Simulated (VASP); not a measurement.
# B16P15 (a cell with a defect) in VASP: a series of runs

Runs on B16P15 (a cell with a defect). Level: PBE. Tasks: single point.

All numbers are computed with VASP 6.6.1; they aren't measurements. Logs are shortened: lines on timing, memory, paths and dates and some standing lists are left out, and cuts for length are marked.

## (1) The cell of the first run

The cell holds a defect, 31 atoms: a = 7.878 Å, b = 7.878 Å, c = 7.878 Å, α = 109.47°, β = 109.47°, γ = 109.47°.

## (2) Single point, PBE

The input, INCAR:

```
PREC = Accurate ; ENCUT = 420
EDIFF = 1E-6 ; ISMEAR = -1
SIGMA = 0.01 ; LREAL = Auto
LASPH = T ; NELM = 120
ALGO = Normal ; ISIF = 2
LWAVE = F ; LCHARG = F
GGA = PE ; NBANDS = 82
NELECT = 120.0 ; GGA_COMPAT = F
```

The input, KPOINTS:

```
Automatic mesh
0
Gamma
  1 1 1
  0.25 0.25 0.25
```

The input, POSCAR:

```
B16P15
1.0
   -4.5480984000      4.5480984000     -4.5480984000
    4.5480984000      4.5480984000      4.5480984000
    4.5480984000     -4.5480984000     -4.5480984000
B P
16 15
Direct
    0.0000000000      0.0000000000      0.0000000000
    0.0000000000      0.2500000000      0.7500000000
    0.0000000000      0.5000000000      0.5000000000
    0.0000000000      0.7500000000      0.2500000000
    0.2500000000      0.0000000000      0.7500000000
    0.2500000000      0.2500000000      0.5000000000
    0.2500000000      0.5000000000      0.2500000000
    0.2500000000      0.7500000000      0.0000000000
    0.5000000000      0.0000000000      0.5000000000
    0.5000000000      0.2500000000      0.2500000000
    0.5000000000      0.5000000000      0.0000000000
    0.5000000000      0.7500000000      0.7500000000
    0.7500000000      0.0000000000      0.2500000000
    0.7500000000      0.2500000000      0.0000000000
    0.7500000000      0.5000000000      0.7500000000
    0.7500000000      0.7500000000      0.5000000000
    0.0000000000      0.0000000000      0.7500000000
    0.0000000000      0.2500000000      0.5000000000
    0.0000000000      0.5000000000      0.2500000000
    0.0000000000      0.7500000000      0.0000000000
    0.2500000000      0.0000000000      0.5000000000
    0.2500000000      0.2500000000      0.2500000000
    0.2500000000      0.5000000000      0.0000000000
    0.2500000000      0.7500000000      0.7500000000
    0.5000000000      0.0000000000      0.2500000000
    0.5000000000      0.2500000000      0.0000000000
    0.5000000000      0.7500000000      0.5000000000
    0.7500000000      0.0000000000      0.0000000000
    0.7500000000      0.2500000000      0.7500000000
    0.7500000000      0.5000000000      0.5000000000
    0.7500000000      0.7500000000      0.2500000000
```

Potentials or basis: VASP PAW PBE potentials, release 64 (B, P).

Launch:

```console
> cat potpaw_PBE.64/B/POTCAR potpaw_PBE.64/P/POTCAR > POTCAR
> mpirun -np 1 vasp_std > vasp.out
```

OUTCAR:

```text
PREC = Accurate
   ENCUT = 420
   EDIFF = 1E-6
   ISMEAR = -1
   LREAL = Auto
   LASPH = T
   NELM = 120
   ISIF = 2
   GGA = PE
   NELECT = 120.0

 ion  position               nearest neighbor table
   1  0.000  0.000  0.000-  17 1.97  20 1.97  22 1.97  28 1.97
   2  0.000  0.250  0.750-  17 1.97  18 1.97  23 1.97  29 1.97
   3  0.000  0.500  0.500-  18 1.97  19 1.97  24 1.97  30 1.97
   4  0.000  0.750  0.250-  19 1.97  20 1.97  21 1.97  31 1.97
   5  0.250  0.000  0.750-  17 1.97  21 1.97  24 1.97  26 1.97
   6  0.250  0.250  0.500-  18 1.97  21 1.97  22 1.97
   7  0.250  0.500  0.250-  19 1.97  22 1.97  23 1.97  27 1.97
   8  0.250  0.750  0.000-  20 1.97  23 1.97  24 1.97  25 1.97
   9  0.500  0.000  0.500-  21 1.97  25 1.97  27 1.97  29 1.97
  10  0.500  0.250  0.250-  22 1.97  25 1.97  26 1.97  30 1.97
  11  0.500  0.500  0.000-  23 1.97  26 1.97  31 1.97
  12  0.500  0.750  0.750-  24 1.97  27 1.97  28 1.97
  13  0.750  0.000  0.250-  18 1.97  25 1.97  28 1.97  31 1.97
  14  0.750  0.250  0.000-  19 1.97  26 1.97  28 1.97  29 1.97
  15  0.750  0.500  0.750-  20 1.97  29 1.97  30 1.97
  16  0.750  0.750  0.500-  17 1.97  27 1.97  30 1.97  31 1.97
  17  0.000  0.000  0.750-   1 1.97   2 1.97   5 1.97  16 1.97
  18  0.000  0.250  0.500-   2 1.97   3 1.97   6 1.97  13 1.97
  19  0.000  0.500  0.250-   3 1.97   4 1.97   7 1.97  14 1.97
  20  0.000  0.750  0.000-   1 1.97   4 1.97   8 1.97  15 1.97
  21  0.250  0.000  0.500-   4 1.97   5 1.97   6 1.97   9 1.97
[... 8 lines left out ...]
  30  0.750  0.500  0.500-   3 1.97  10 1.97  15 1.97  16 1.97
  31  0.750  0.750  0.250-   4 1.97  11 1.97  13 1.97  16 1.97

  LATTYP: Found a body centered cubic cell.
 ALAT       =     9.0961968000

  Lattice vectors:

 A1 = (  -4.5480984000,   4.5480984000,  -4.5480984000)
 A2 = (   4.5480984000,   4.5480984000,   4.5480984000)
 A3 = (   4.5480984000,  -4.5480984000,  -4.5480984000)

Analysis of symmetry for initial positions (statically):
=====================================================================
 Subroutine PRICEL returns:
 Original cell was already a primitive cell.

 Routine SETGRP: Setting up the symmetry group for a
 body centered cubic supercell.

 Subroutine GETGRP returns: Found 24 space group operations
 (whereof  2 operations were pure point group operations)
 out of a pool of 48 trial point group operations.

The static configuration has the point symmetry C_1h.
 The point group associated with its full space group is T_d .

Analysis of symmetry for dynamics (positions and initial velocities):
=====================================================================
 Subroutine PRICEL returns:
 Original cell was already a primitive cell.

 Routine SETGRP: Setting up the symmetry group for a
 body centered cubic supercell.

 Subroutine GETGRP returns: Found 24 space group operations
 (whereof  2 operations were pure point group operations)
 out of a pool of 48 trial point group operations.

The dynamic configuration has the point symmetry C_1h.
 The point group associated with its full space group is T_d .

 Subroutine INISYM returns: Found 24 space group operations
 (whereof  2 operations are pure point group operations),
 and found     1 'primitive' translations

----------------------------------------------------------------------------------------

                                     Primitive cell

  volume of cell :     376.3133

  direct lattice vectors                    reciprocal lattice vectors
    -4.548098400  4.548098400 -4.548098400     0.000000000  0.109936056 -0.109936056
     4.548098400  4.548098400  4.548098400     0.109936056  0.109936056  0.000000000
     4.548098400 -4.548098400 -4.548098400     0.109936056  0.000000000 -0.109936056

  length of vectors
     7.877537507  7.877537507  7.877537507     0.155473061  0.155473061  0.155473061

  position of ions in fractional coordinates (direct lattice)
     0.000000000  0.000000000  0.000000000
     0.000000000  0.250000000  0.750000000
     0.000000000  0.500000000  0.500000000
     0.000000000  0.750000000  0.250000000
     0.250000000  0.000000000  0.750000000
     0.250000000  0.250000000  0.500000000
[... 23 lines left out ...]
     0.750000000  0.500000000  0.500000000
     0.750000000  0.750000000  0.250000000

  ion indices of the primitive-cell ions
   primitive index   ion index
                 1           1
                 2           2
                 3           3
                 4           4
                 5           5
                 6           6
[... 23 lines left out ...]
                30          30
                31          31

----------------------------------------------------------------------------------------

 KPOINTS: Automatic mesh

Automatic generation of k-mesh.
 Grid dimensions read from file:
 generate k-points for:    1    1    1

 Generating k-lattice:

  Cartesian coordinates                     Fractional coordinates (reciprocal lattice)
     0.000000000  0.109936056 -0.109936056     1.000000000  0.000000000  0.000000000
     0.109936056  0.109936056  0.000000000     0.000000000  1.000000000  0.000000000
     0.109936056  0.000000000 -0.109936056     0.000000000  0.000000000  1.000000000

  Length of vectors
     0.155473061  0.155473061  0.155473061

  Shift w.r.t. Gamma in fractional coordinates (k-lattice)
     0.250000000  0.250000000  0.250000000

 Subroutine IBZKPT returns following result:
 ===========================================

 Found      1 irreducible k-points:

 Following reciprocal coordinates:
            Coordinates               Weight
  0.250000  0.250000  0.250000      2.000000
   k-points           NKPTS =      1   k-points in BZ     NKDIM =      1   number of bands    NBANDS=     82
   number of dos      NEDOS =    301   number of ions     NIONS =     31
   total plane-waves  NPLWV = 157464
   dimension x,y,z NGX =    54 NGY =   54 NGZ =   54
   dimension x,y,z NGXF=   108 NGYF=  108 NGZF=  108
   ions per type =              16  15
   NGX,Y,Z   is equivalent  to a cutoff of  11.40, 11.40, 11.40 a.u.
   NGXF,Y,Z  is equivalent  to a cutoff of  22.79, 22.79, 22.79 a.u.
 SYSTEM =  unknown system
   PREC   = accura    normal or accurate (medium, high low for compatibility)
   ISTART =      0    job   : 0-new  1-cont  2-samecut
   ICHARG =      2    charge: 1-file 2-atom 10-const
   ISPIN  =      1    spin polarized calculation?
   LNONCOLLINEAR =      F non collinear calculations
   LSORBIT =      F    spin-orbit coupling
   LASPH  =      T    aspherical Exc in radial PAW
   ENCUT  =  420.0 eV  30.87 Ry    5.56 a.u.  13.16 13.16 13.16*2*pi/ulx,y,z
   NELM   =    120;   NELMIN=  2; NELMDL= -5     # of ELM steps
   EDIFF  = 0.1E-05   stopping-criterion for ELM
   LREAL  =      T    real-space projection
   EDIFFG = 0.1E-04   stopping-criterion for IOM
   NSW    =      0    number of steps for IOM
   IBRION =     -1    ionic relax: 0-MD 1-quasi-New 2-CG
   NFREE  =      0    steps in history (QN), initial steepest desc. (CG)
   ISIF   =      2    stress and relaxation
   ISYM   =      2    0-nonsym 1-usesym 2-fastsym
   POTIM  = 0.5000    time-step for ionic-motion
   TEBEG  =    0.0;   TEEND  =   0.0 temperature during run
   PSTRESS=    0.0 pullay stress
   NELECT =     120.0000    total number of electrons
   NUPDOWN=      -1.0000    fix difference up-down
   EMIN   =  10.00;   EMAX   =-10.00  energy-range for DOS
   EFERMI =   0.00;   METHOD = LEGACY
   ISMEAR =    -1;   SIGMA  =   0.01  broadening in eV -4-tet -1-fermi 0-gaus
   EFERMI_NEDOS =   21; number of points for ismear=-14 and -15
   IALGO  =     38    algorithm
   IMIX   =      4    mixing-type and parameters
     AMIX     =   0.40;   BMIX     =  1.00
     AMIX_MAG =   1.60;   BMIX_MAG =  1.00
  volume/ion in A,a.u.               =      12.14        81.92
  Fermi-wavevector in a.u.,A,eV,Ry     =   1.118456  2.113575 17.020110  1.250943
  Thomas-Fermi vector in A             =   2.255087
   LORBIT       =      0    0 simple, 1 ext, 2 COOP (PROOUT), +10 PAW based schemes
   GGA     = PE    functional components
   LHFCALC =     F    Hartree Fock is set to
   AEXX    =    0.0000 exact exchange contribution
   IVDW    =     0    specifies the selected vdW correction
   LEPSILON=     F    determine dielectric tensor
   LRPA    =     F    only Hartree local field effects (RPA)
 non-spin polarized calculation
  energy-cutoff  :      420.00
  volume of cell :      376.31
 maximum number of plane-waves:      7416
 NGX is ok and might be reduce to    54
   NGX = 27   NGY = 27   NGZ = 27

 number of electron     119.9999987 magnetization

 Free energy of the ion-electron system (eV)
  ---------------------------------------------------
  ext. energy  EPLUGINS =         0.00000000
  ---------------------------------------------------
  free energy    TOTEN  =      -213.40315760 eV

  energy without entropy =     -213.35380561  energy(sigma->0) =     -213.37848160

 E-fermi :   5.7329     XC(G=0): -10.5913

 val. band max:        5.7223310190   @ k =   0.2500   0.2500   0.2500
 cond. band min:       8.1134780947   @ k =   0.2500   0.2500   0.2500
 fundamental gap:      2.3911470757
 Fermi energy:         5.7328978938

 k-point     1 :       0.2500    0.2500    0.2500
  band No.  band energies     occupation
      1      -7.4130      2.00000
      2      -7.4130      2.00000
      3      -7.4130      2.00000
      4      -6.9282      2.00000
      5      -4.8644      2.00000
      6      -4.8644      2.00000
[... 64 lines left out ...]
     71       9.7777      0.00000
     72       9.7777      0.00000
 [bands above 72 left out]

------------------------ aborting loop because EDIFF is reached ----------------------------------------

  FORCE on cell =-STRESS in cart. coord.  units (eV):
  Direction    XX          YY          ZZ          XY          YZ          ZX
  --------------------------------------------------------------------------------------
  -------------------------------------------------------------------------------------
  Total      -36.7763913    -36.7763913    -36.7763913      0.0000000      0.0000000      0.0000000
  in kB     -156.5777852   -156.5777852   -156.5777852      0.0000000      0.0000000      0.0000000
  external PRESSURE =    -156.5777852 kB  Pullay stress =       0.0000000 kB

 VOLUME and BASIS-vectors are now :
 -----------------------------------------------------------------------------
  energy-cutoff  :      420.00
  volume of cell :      376.31
      direct lattice vectors                 reciprocal lattice vectors
    -4.548098400  4.548098400 -4.548098400     0.000000000  0.109936056 -0.109936056
     4.548098400  4.548098400  4.548098400     0.109936056  0.109936056  0.000000000
     4.548098400 -4.548098400 -4.548098400     0.109936056  0.000000000 -0.109936056

 POSITION                                       TOTAL-FORCE (eV/Angst)
 -----------------------------------------------------------------------------------
      0.00000      0.00000      0.00000         0.105163     -0.102051     -0.105163
      4.54810     -2.27405     -2.27405         0.105163      0.102051      0.105163
      4.54810      0.00000      0.00000         0.105163     -0.105163     -0.102051
      4.54810      2.27405      2.27405         0.105163      0.105163      0.102051
      2.27405     -2.27405     -4.54810        -0.105163      0.102051     -0.105163
      2.27405      0.00000     -2.27405        -0.526092     -0.526092      0.526092
[... 23 lines left out ...]
      1.13702      3.41107     -3.41107         0.481432     -0.481432      0.211621
      1.13702      5.68512     -1.13702        -0.481432      0.211621      0.481432
 -----------------------------------------------------------------------------------
    total drift:                               -0.000014     -0.000014      0.000014

  FREE ENERGIE OF THE ION-ELECTRON SYSTEM (eV)
  ---------------------------------------------------
  free  energy   TOTEN  =      -213.4031575954 eV

  energy  without entropy=     -213.3538056055  energy(sigma->0) =     -213.37848160
```

Run time: 1.8 min. Hardware: 1 thread of Intel Xeon 8259CL, shared host; peak memory 0.38 GiB.

What came out:

| Property | Result |
| --- | --- |
| Free energy | -213.4032 eV |
| Largest force | 0.911 eV/Å |

Forces in eV/Å, atoms in the order of the input:
```
B    0.105 -0.102 -0.105
B    0.105  0.102  0.105
B    0.105 -0.105 -0.102
B    0.105  0.105  0.102
B   -0.105  0.102 -0.105
B   -0.526 -0.526  0.526
B   -0.105  0.105 -0.102
B   -0.102 -0.105  0.105
B    0.102 -0.105 -0.105
B    0.102  0.105  0.105
B    0.526 -0.526 -0.526
B    0.526  0.526  0.526
B   -0.102  0.105 -0.105
B   -0.105 -0.105  0.102
B   -0.526  0.526 -0.526
B   -0.105 -0.102  0.105
P    0.000  0.000  0.000
P    0.212  0.481 -0.481
P    0.000  0.000  0.000
P    0.212 -0.481  0.481
P    0.481  0.481 -0.212
P    0.481  0.212 -0.481
P   -0.481  0.481  0.212
P   -0.481 -0.212 -0.481
P    0.000  0.000  0.000
P   -0.212  0.481  0.481
P   -0.212 -0.481 -0.481
P   -0.481 -0.481 -0.212
P    0.481 -0.212  0.481
P    0.481 -0.481  0.212
P   -0.481  0.212  0.481
```

Caveat: the k points lie up to 0.98 Å⁻¹ apart; the cell carries a net charge on a neutralising background, which shifts energy and pressure; the cell is charged against a uniform background, so pressure and absolute levels hang on convention.

## (3) Single point, PBE

The input, INCAR:

```
ALGO     = Normal         # electronic algorithm
EDIFF    = 1E-6           # SCF threshold, eV
ENCUT    = 420            # plane-wave cutoff, eV
GGA      = PE             # functional
GGA_COMPAT= False        
ISIF     = 2              # what is computed and relaxed
ISMEAR   = -1             # smearing method
LASPH    = True           # aspherical terms in the spheres
LCHARG   = False          # write CHGCAR
LREAL    = Auto         
LWAVE    = False          # write WAVECAR
NBANDS   = 82             # bands
NELECT   = 124.0        
NELM     = 120            # most SCF steps
PREC     = Accurate       # precision mode
SIGMA    = 0.01           # smearing width, eV
```

KPOINTS is that of step 2.

POSCAR: that of step 2 with these lines changed.

```diff
@@ -2,5 +2,5 @@
 1.0
-   -4.5480984000      4.5480984000     -4.5480984000
-    4.5480984000      4.5480984000      4.5480984000
-    4.5480984000     -4.5480984000     -4.5480984000
+   -4.5480984036      4.5480984036     -4.5480984036
+    4.5480984036      4.5480984036      4.5480984036
+    4.5480984036     -4.5480984036     -4.5480984036
 B P
```

Potentials or basis: VASP PAW PBE potentials, release 64 (B, P).

Launch:

```console
> cat potpaw_PBE.64/B/POTCAR potpaw_PBE.64/P/POTCAR > POTCAR
> mpirun -np 1 vasp_std > vasp.out
```

OUTCAR:

```text
EDIFF = 1E-6
   ENCUT = 420
   GGA = PE
   ISIF = 2
   ISMEAR = -1
   LASPH = True
   LREAL = Auto
   NELECT = 124.0
   NELM = 120
   PREC = Accurate

 ion  position               nearest neighbor table
   1  0.000  0.000  0.000-  17 1.97  20 1.97  22 1.97  28 1.97
   2  0.000  0.250  0.750-  17 1.97  18 1.97  23 1.97  29 1.97
   3  0.000  0.500  0.500-  18 1.97  19 1.97  24 1.97  30 1.97
   4  0.000  0.750  0.250-  19 1.97  20 1.97  21 1.97  31 1.97
   5  0.250  0.000  0.750-  17 1.97  21 1.97  24 1.97  26 1.97
   6  0.250  0.250  0.500-  18 1.97  21 1.97  22 1.97
   7  0.250  0.500  0.250-  19 1.97  22 1.97  23 1.97  27 1.97
[... 335 lines left out ...]
  Total        6.5113217      6.5113217      6.5113217      0.0000000      0.0000000     -0.0000000
  in kB       27.7223593     27.7223593     27.7223593      0.0000000      0.0000000     -0.0000000
  external PRESSURE =      27.7223593 kB  Pullay stress =       0.0000000 kB

 VOLUME and BASIS-vectors are now :
 -----------------------------------------------------------------------------
  energy-cutoff  :      420.00
  volume of cell :      376.31
      direct lattice vectors                 reciprocal lattice vectors
    -4.548098404  4.548098404 -4.548098404     0.000000000  0.109936056 -0.109936056
     4.548098404  4.548098404  4.548098404     0.109936056  0.109936056  0.000000000
     4.548098404 -4.548098404 -4.548098404     0.109936056  0.000000000 -0.109936056

 POSITION                                       TOTAL-FORCE (eV/Angst)
 -----------------------------------------------------------------------------------
      0.00000      0.00000      0.00000         0.016555      0.006398     -0.016555
      4.54810     -2.27405     -2.27405         0.016555     -0.006398      0.016555
      4.54810      0.00000      0.00000         0.016555     -0.016555      0.006398
      4.54810      2.27405      2.27405         0.016555      0.016555     -0.006398
      2.27405     -2.27405     -4.54810        -0.016555     -0.006398     -0.016555
      2.27405      0.00000     -2.27405        -0.708106     -0.708106      0.708106
[... 23 lines left out ...]
      1.13702      3.41107     -3.41107         0.543645     -0.543645     -0.021017
      1.13702      5.68512     -1.13702        -0.543645     -0.021017      0.543645
 -----------------------------------------------------------------------------------
    total drift:                               -0.000014     -0.000014      0.000014

  FREE ENERGIE OF THE ION-ELECTRON SYSTEM (eV)
  ---------------------------------------------------
  free  energy   TOTEN  =      -185.5321288325 eV

  energy  without entropy=     -185.4939379824  energy(sigma->0) =     -185.51303341
```

Wall time 83 s (1 thread of Intel Xeon 8259CL, shared host); peak memory 0.37 GiB.

What came out:

```yaml
Free_energy: -185.5321 eV
Largest_force: 1.226 eV/Å
```

Forces in eV/Å, atoms in the order of the input:
```
B    0.017  0.006 -0.017
B    0.017 -0.006  0.017
B    0.017 -0.017  0.006
B    0.017  0.017 -0.006
B   -0.017 -0.006 -0.017
B   -0.708 -0.708  0.708
B   -0.017  0.017  0.006
B    0.006 -0.017  0.017
B   -0.006 -0.017 -0.017
B   -0.006  0.017  0.017
B    0.708 -0.708 -0.708
B    0.708  0.708  0.708
B    0.006  0.017 -0.017
B   -0.017 -0.017 -0.006
B   -0.708  0.708 -0.708
B   -0.017  0.006  0.017
P    0.000  0.000  0.000
P   -0.021  0.544 -0.544
P    0.000  0.000  0.000
P   -0.021 -0.544  0.544
P    0.544  0.544  0.021
P    0.544 -0.021 -0.544
P   -0.544  0.544 -0.021
P   -0.544  0.021 -0.544
P    0.000  0.000  0.000
P    0.021  0.544  0.544
P    0.021 -0.544 -0.544
P   -0.544 -0.544  0.021
P    0.544  0.021  0.544
P    0.544 -0.544 -0.021
P   -0.544 -0.021  0.544
```

Caveat: the k points lie up to 0.98 Å⁻¹ apart; the cell carries a net charge on a neutralising background, which shifts energy and pressure; the cell is charged against a uniform background, so pressure and absolute levels hang on convention.

(Part 1 of 2 ends here.)
